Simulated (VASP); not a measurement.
# LaS (Fm-3m) in VASP: further runs

Runs on LaS. Level: LDA. Tasks: single point, relaxation of cell and atoms.

Everything below comes from runs of VASP 6.6.1. Logs are shortened: lines on timing, memory, paths and dates and some standing lists are left out, and cuts for length are marked.

## Step 1: The cell of the first run

Symmetry: Fm-3m, No. 225, cubic system. Conventional cell: a = 5.767 Å, b = 5.767 Å, c = 5.767 Å, α = 90.00°, β = 90.00°, γ = 90.00°. La (site symmetry m-3m) has 6 S at 2.88 Å within 3.8 Å. S (site symmetry m-3m) has 6 La at 2.88 Å within 3.8 Å.

## Step 2: Single point, LDA

The input, INCAR:

```
  PREC = Accurate
  ENCUT = 520
  EDIFF = 1E-7
  ISMEAR = 1
  SIGMA = 0.2
  LREAL = False
  LASPH = True
  NELM = 80
  ALGO = Normal
  ISIF = 2
  LWAVE = False
  LCHARG = False
  NBANDS = 16
```

The input, KPOINTS:

```
regular mesh
0
Gamma
  12 12 12
```

The input, POSCAR:

```
LaS
1.0
    0.0000000000      2.8836373525      2.8836373525
    2.8836373525      0.0000000000      2.8836373525
    2.8836373525      2.8836373525      0.0000000000
La S
1 1
Direct
    0.0000000000      0.0000000000      0.0000000000
    0.5000000000      0.5000000000      0.5000000000
```

Potentials or basis: VASP PAW LDA potentials, release 64 (La, S).

On the command line:

```bash
cat potpaw_LDA.64/La/POTCAR potpaw_LDA.64/S/POTCAR > POTCAR
mpirun -np 1 vasp_std > vasp.out
```

OUTCAR:

```text
PREC = Accurate
   ENCUT = 520
   EDIFF = 1E-7
   ISMEAR = 1
   LREAL = False
   LASPH = True
   NELM = 80
   ISIF = 2

 ion  position               nearest neighbor table
   1  0.000  0.000  0.000-   2 2.88   2 2.88   2 2.88   2 2.88   2 2.88   2 2.88
   2  0.500  0.500  0.500-   1 2.88   1 2.88   1 2.88   1 2.88   1 2.88   1 2.88

  LATTYP: Found a face centered cubic cell.
 ALAT       =     5.7672747050

  Lattice vectors:

 A1 = (   0.0000000000,   2.8836373525,   2.8836373525)
 A2 = (   2.8836373525,   0.0000000000,   2.8836373525)
 A3 = (   2.8836373525,   2.8836373525,   0.0000000000)

Analysis of symmetry for initial positions (statically):
=====================================================================
 Subroutine PRICEL returns:
 Original cell was already a primitive cell.

 Routine SETGRP: Setting up the symmetry group for a
 face centered cubic supercell.

 Subroutine GETGRP returns: Found 48 space group operations
 (whereof 48 operations were pure point group operations)
 out of a pool of 48 trial point group operations.

The static configuration has the point symmetry O_h .

Analysis of symmetry for dynamics (positions and initial velocities):
=====================================================================
 Subroutine PRICEL returns:
 Original cell was already a primitive cell.

 Routine SETGRP: Setting up the symmetry group for a
 face centered cubic supercell.

 Subroutine GETGRP returns: Found 48 space group operations
 (whereof 48 operations were pure point group operations)
 out of a pool of 48 trial point group operations.

The dynamic configuration has the point symmetry O_h .

 Subroutine INISYM returns: Found 48 space group operations
 (whereof 48 operations are pure point group operations),
 and found     1 'primitive' translations

----------------------------------------------------------------------------------------

                                     Primitive cell

  volume of cell :      47.9570

  direct lattice vectors                    reciprocal lattice vectors
     0.000000000  2.883637353  2.883637353    -0.173392122  0.173392122  0.173392122
     2.883637353  0.000000000  2.883637353     0.173392122 -0.173392122  0.173392122
     2.883637353  2.883637353  0.000000000     0.173392122  0.173392122 -0.173392122

  length of vectors
     4.078079053  4.078079053  4.078079053     0.300323965  0.300323965  0.300323965

  position of ions in fractional coordinates (direct lattice)
     0.000000000  0.000000000  0.000000000
     0.500000000  0.500000000  0.500000000

  ion indices of the primitive-cell ions
   primitive index   ion index
                 1           1
                 2           2

----------------------------------------------------------------------------------------

 KPOINTS: regular mesh

Automatic generation of k-mesh.
 Grid dimensions read from file:
 generate k-points for:   12   12   12

 Generating k-lattice:

  Cartesian coordinates                     Fractional coordinates (reciprocal lattice)
    -0.014449344  0.014449344  0.014449344     0.083333333  0.000000000  0.000000000
     0.014449344 -0.014449344  0.014449344     0.000000000  0.083333333  0.000000000
     0.014449344  0.014449344 -0.014449344     0.000000000  0.000000000  0.083333333

  Length of vectors
     0.025026997  0.025026997  0.025026997

  Shift w.r.t. Gamma in fractional coordinates (k-lattice)
     0.000000000  0.000000000  0.000000000

 Subroutine IBZKPT returns following result:
 ===========================================

 Found     72 irreducible k-points:

 Following reciprocal coordinates:
            Coordinates               Weight
  0.000000  0.000000  0.000000      1.000000
  0.083333  0.000000  0.000000      8.000000
  0.166667  0.000000  0.000000      8.000000
  0.250000  0.000000  0.000000      8.000000
  0.333333  0.000000  0.000000      8.000000
  0.416667  0.000000  0.000000      8.000000
[... 16 lines left out ...]
  0.500000  0.166667  0.000000     24.000000
 -0.416667  0.166667  0.000000     24.000000
 [... further k-points ...]
   k-points           NKPTS =     72   k-points in BZ     NKDIM =     72   number of bands    NBANDS=     16
   number of dos      NEDOS =    301   number of ions     NIONS =      2
   total plane-waves  NPLWV =  27000
   dimension x,y,z NGX =    30 NGY =   30 NGZ =   30
   dimension x,y,z NGXF=    60 NGYF=   60 NGZF=   60
   ions per type =               1   1
   NGX,Y,Z   is equivalent  to a cutoff of  12.23, 12.23, 12.23 a.u.
   NGXF,Y,Z  is equivalent  to a cutoff of  24.46, 24.46, 24.46 a.u.
 SYSTEM =  unknown system
   PREC   = accura    normal or accurate (medium, high low for compatibility)
   ISTART =      0    job   : 0-new  1-cont  2-samecut
   ICHARG =      2    charge: 1-file 2-atom 10-const
   ISPIN  =      1    spin polarized calculation?
   LNONCOLLINEAR =      F non collinear calculations
   LSORBIT =      F    spin-orbit coupling
   LASPH  =      T    aspherical Exc in radial PAW
   ENCUT  =  520.0 eV  38.22 Ry    6.18 a.u.   7.58  7.58  7.58*2*pi/ulx,y,z
   NELM   =     80;   NELMIN=  2; NELMDL= -5     # of ELM steps
   EDIFF  = 0.1E-06   stopping-criterion for ELM
   LREAL  =      F    real-space projection
   EDIFFG = 0.1E-05   stopping-criterion for IOM
   NSW    =      0    number of steps for IOM
   IBRION =     -1    ionic relax: 0-MD 1-quasi-New 2-CG
   NFREE  =      0    steps in history (QN), initial steepest desc. (CG)
   ISIF   =      2    stress and relaxation
   ISYM   =      2    0-nonsym 1-usesym 2-fastsym
   POTIM  = 0.5000    time-step for ionic-motion
   TEBEG  =    0.0;   TEEND  =   0.0 temperature during run
   PSTRESS=    0.0 pullay stress
   NELECT =      17.0000    total number of electrons
   NUPDOWN=      -1.0000    fix difference up-down
   EMIN   =  10.00;   EMAX   =-10.00  energy-range for DOS
   EFERMI =   0.00;   METHOD = LEGACY
   ISMEAR =     1;   SIGMA  =   0.20  broadening in eV -4-tet -1-fermi 0-gaus
   EFERMI_NEDOS =   21; number of points for ismear=-14 and -15
   IALGO  =     38    algorithm
   IMIX   =      4    mixing-type and parameters
     AMIX     =   0.40;   BMIX     =  1.00
     AMIX_MAG =   1.60;   BMIX_MAG =  1.00
  volume/ion in A,a.u.               =      23.98       161.81
  Fermi-wavevector in a.u.,A,eV,Ry     =   1.158619  2.189472 18.264421  1.342397
  Thomas-Fermi vector in A             =   2.295219
   LORBIT       =      0    0 simple, 1 ext, 2 COOP (PROOUT), +10 PAW based schemes
   GGA     = CA    functional components
   LHFCALC =     F    Hartree Fock is set to
   AEXX    =    0.0000 exact exchange contribution
   IVDW    =     0    specifies the selected vdW correction
   LEPSILON=     F    determine dielectric tensor
   LRPA    =     F    only Hartree local field effects (RPA)
 non-spin polarized calculation
 Methfessel and Paxton  Order N= 1 SIGMA  =   0.20
  energy-cutoff  :      520.00
  volume of cell :       47.96
 maximum number of plane-waves:      1308
   NGX = 15   NGY = 15   NGZ = 15

 number of electron      17.0000001 magnetization

 Free energy of the ion-electron system (eV)
  ---------------------------------------------------
  ext. energy  EPLUGINS =         0.00000000
  ---------------------------------------------------
  free energy    TOTEN  =       -14.81493105 eV

  energy without entropy =      -14.81552975  energy(sigma->0) =      -14.81513061

 E-fermi :   9.1029     XC(G=0): -10.5295

 val. band max:        9.0620166597   @ k =  -0.1667   0.2500   0.0833
 cond. band min:       9.1086769404   @ k =  -0.3333   0.4167   0.1667
 fundamental gap:      0.0466602807
 Fermi energy:         9.1029215595

 k-point     1 :       0.0000    0.0000    0.0000
  band No.  band energies     occupation
      1     -23.6303      2.00000
      2      -7.1624      2.00000
      3      -7.1624      2.00000
      4      -7.1624      2.00000
      5      -4.7186      2.00000
      6       5.9252      2.00000
[... 8 lines left out ...]
     15      10.9293     -0.00000
     16      11.2592     -0.00000

 k-point     2 :       0.0833    0.0000    0.0000
  band No.  band energies     occupation
      1     -23.6239      2.00000
      2      -7.3148      2.00000
      3      -7.1670      2.00000
      4      -7.1670      2.00000
      5      -4.5495      2.00000
      6       5.6692      2.00000
[... 8 lines left out ...]
     15      11.2104     -0.00000
     16      11.2621     -0.00000

 k-point     3 :       0.1667    0.0000    0.0000
  band No.  band energies     occupation
      1     -23.6061      2.00000
      2      -7.6601      2.00000
      3      -7.1794      2.00000
      4      -7.1794      2.00000
      5      -4.1565      2.00000
      6       5.0747      2.00000
[... 8 lines left out ...]
     15      11.2635     -0.00000
     16      11.3677     -0.00000

 k-point     4 :       0.2500    0.0000    0.0000
  band No.  band energies     occupation
      1     -23.5816      2.00000
      2      -8.0374      2.00000
      3      -7.1963      2.00000
      4      -7.1963      2.00000
      5      -3.7087      2.00000
      6       4.4052      2.00000
[... 8 lines left out ...]
     15      11.2678     -0.00000
     16      11.5353     -0.00000

 k-point     5 :       0.3333    0.0000    0.0000
  band No.  band energies     occupation
      1     -23.5569      2.00000
      2      -8.3536      2.00000
      3      -7.2129      2.00000
      4      -7.2129      2.00000
      5      -3.3139      2.00000
      6       3.8260      2.00000
[... 8 lines left out ...]
     15      11.2721     -0.00000
     16      11.8583     -0.00000

 k-point     6 :       0.4167    0.0000    0.0000
  band No.  band energies     occupation
      1     -23.5387      2.00000
      2      -8.5598      2.00000
      3      -7.2250      2.00000
      4      -7.2250      2.00000
      5      -3.0432      2.00000
      6       3.4358      2.00000
[... 8 lines left out ...]
     15      11.2752     -0.00000
     16      12.0635     -0.00000

 k-point     7 :       0.5000    0.0000    0.0000
  band No.  band energies     occupation
      1     -23.5320      2.00000
      2      -8.6312      2.00000
      3      -7.2294      2.00000
      4      -7.2294      2.00000
      5      -2.9465      2.00000
      6       3.2977      2.00000
[... 8 lines left out ...]
     15      11.2764     -0.00000
     16      12.1291     -0.00000

 k-point     8 :       0.0833    0.0833    0.0000
  band No.  band energies     occupation
      1     -23.6217      2.00000
      2      -7.3251      2.00000
      3      -7.1852      2.00000
      4      -7.1852      2.00000
      5      -4.5061      2.00000
      6       5.3560      2.00000
[... 8 lines left out ...]
     15      11.2763     -0.00000
     16      11.2861     -0.00000

 k-point     9 :       0.1667    0.0833    0.0000
  band No.  band energies     occupation
      1     -23.6078      2.00000
      2      -7.5770      2.00000
      3      -7.2094      2.00000
      4      -7.1928      2.00000
      5      -4.2222      2.00000
      6       4.8656      2.00000
[... 8 lines left out ...]
     15      11.2733     -0.00000
     16      11.3348     -0.00000
[... 172 lines left out ...]
 k-point    19 :       0.1667    0.1667    0.0000
  band No.  band energies     occupation
      1     -23.5982      2.00000
      2      -7.6350      2.00000
      3      -7.2471      2.00000
      4      -7.2471      2.00000
      5      -4.1276      2.00000
      6       4.5004      2.00000
[... 8 lines left out ...]
     15      11.3271     -0.00000
     16      11.3702     -0.00000

 k-point    20 :       0.2500    0.1667    0.0000
  band No.  band energies     occupation
      1     -23.5800      2.00000
      2      -7.8484      2.00000
      3      -7.2823      2.00000
      4      -7.2708      2.00000
      5      -3.9310      2.00000
      6       4.2244      2.00000
[... 8 lines left out ...]
     15      11.3019     -0.00000
     16      11.4318     -0.00000

 k-point    21 :       0.3333    0.1667    0.0000
  band No.  band energies     occupation
      1     -23.5578      2.00000
      2      -8.1033      2.00000
      3      -7.3058      2.00000
      4      -7.2970      2.00000
      5      -3.7045      2.00000
      6       4.0644      2.00000
[... 8 lines left out ...]
     15      11.2689     -0.00000
     16      11.5051     -0.00000

 k-point    22 :       0.4167    0.1667    0.0000
  band No.  band energies     occupation
      1     -23.5376      2.00000
      2      -8.3154      2.00000
      3      -7.3401      2.00000
      4      -7.3115      2.00000
      5      -3.4991      2.00000
      6       3.9726      2.00000
[... 8 lines left out ...]
     15      11.2469     -0.00000
     16      11.5893     -0.00000

 k-point    23 :       0.5000    0.1667    0.0000
  band No.  band energies     occupation
      1     -23.5248      2.00000
      2      -8.4422      2.00000
      3      -7.3900      2.00000
      4      -7.2981      2.00000
      5      -3.3477      2.00000
      6       3.8434      2.00000
[... 8 lines left out ...]
     15      11.2338     -0.00000
     16      11.7016     -0.00000

 k-point    24 :      -0.4167    0.1667    0.0000
  band No.  band energies     occupation
      1     -23.5231      2.00000
      2      -8.4656      2.00000
      3      -7.4293      2.00000
      4      -7.2689      2.00000
      5      -3.2764      2.00000
      6       3.7086      2.00000
[... 8 lines left out ...]
     15      11.2265     -0.00000
     16      11.9270     -0.00000

 [... further k-points ...]

------------------------ aborting loop because EDIFF is reached ----------------------------------------

  FORCE on cell =-STRESS in cart. coord.  units (eV):
  Direction    XX          YY          ZZ          XY          YZ          ZX
  --------------------------------------------------------------------------------------
  -------------------------------------------------------------------------------------
  Total       -0.0127495     -0.0127495     -0.0127495      0.0000000      0.0000000      0.0000000
  in kB       -0.4259437     -0.4259437     -0.4259437      0.0000000      0.0000000      0.0000000
  external PRESSURE =      -0.4259437 kB  Pullay stress =       0.0000000 kB

 VOLUME and BASIS-vectors are now :
 -----------------------------------------------------------------------------
  energy-cutoff  :      520.00
  volume of cell :       47.96
      direct lattice vectors                 reciprocal lattice vectors
     0.000000000  2.883637353  2.883637353    -0.173392122  0.173392122  0.173392122
     2.883637353  0.000000000  2.883637353     0.173392122 -0.173392122  0.173392122
     2.883637353  2.883637353  0.000000000     0.173392122  0.173392122 -0.173392122

 POSITION                                       TOTAL-FORCE (eV/Angst)
 -----------------------------------------------------------------------------------
      0.00000      0.00000      0.00000         0.000000      0.000000     -0.000000
      2.88364      2.88364      2.88364         0.000000      0.000000      0.000000
 -----------------------------------------------------------------------------------
    total drift:                               -0.000000      0.000000      0.000000

  FREE ENERGIE OF THE ION-ELECTRON SYSTEM (eV)
  ---------------------------------------------------
  free  energy   TOTEN  =       -14.8149310455 eV

  energy  without entropy=      -14.8155297502  energy(sigma->0) =      -14.81513061
```

Wall time 31 s (1 thread of AMD EPYC 9R45 (Zen 5), shared host); peak memory 0.17 GiB.

What came out:

| Property | Result |
| --- | --- |
| Free energy | -14.8149 eV |
| Pressure | 0.0 GPa |
| Band gap on the k mesh | zero (an odd number of electrons rules out a gap without spin polarisation) |

Caveat: spin-orbit coupling is left out, which moves the levels of the heavy elements.

[end of part 1 of 2]

The gap in the log of VASP goes by the Fermi energy; the results here count the filled bands.